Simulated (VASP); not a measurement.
Runs of VASP 6.6.1 on BaZrO3. The structure is that of space group Pm-3m (No. 221), or close to it. The cells are those of the table. 

```tsv
potentials or basis	cell	cutoff (eV)	gap on the mesh (eV)	pressure (GPa)
VASP PAW LDA potentials, release 64 (Ba_sv, Zr_sv, O_h)	a = 4.262, b = 4.262, c = 4.147 Å, 5 atoms	910	(a)	-7.3
VASP PAW LDA potentials, release 64 (Ba_sv, Zr_sv, O_h)	a = 3.919, b = 4.033, c = 4.147 Å, 5 atoms	910	3.01	(b)
VASP PAW LDA potentials, release 64 (Ba_sv, Zr_sv, O)	a = 4.376, b = 4.376, c = 4.147 Å, 5 atoms	520	2.74	-13.2
VASP PAW LDA potentials, release 64 (Ba_sv, Zr_sv, O_h)	a = 4.147, b = 4.262 Å, 5 atoms	910	3.01	-3.2
VASP PAW LDA potentials, release 64 (Ba_sv, Zr_sv, O_h)	a = 4.033, b = 4.033, c = 4.147 Å, 5 atoms	910	(c)	12.9
```

Alike in all rows: task single point; level LDA; no spin polarisation; k mesh 6 × 6 × 6; smearing gaussian 0.05 eV.

Q: Estimate the missing entries.

A: (a) 2.93; (b) 20.4; (c) 3.16.

Caveats: spin-orbit coupling is left out, which moves the levels of the heavy elements; the cutoff is under 1.25 times the usual one of these potentials, so pressure, stress and relaxed cells hold a basis-set (Pulay) error (at least some runs); the cell stands under tension (at least some runs); the cell stands under pressure (at least some runs).

A k mesh can miss the band edges, and the runs leave out spin-orbit coupling on Ba, Zr.

Cost: 5 timed runs behind this (LDA single point; inputs of 5 atoms) needed 71 s to 3.8 min of wall time each (median 1.7 min), on one MPI rank of various Intel Xeon processors. Launch command: `mpirun -np 1 vasp_std > vasp.out`. The hosts were shared with other jobs, which can slow a run.
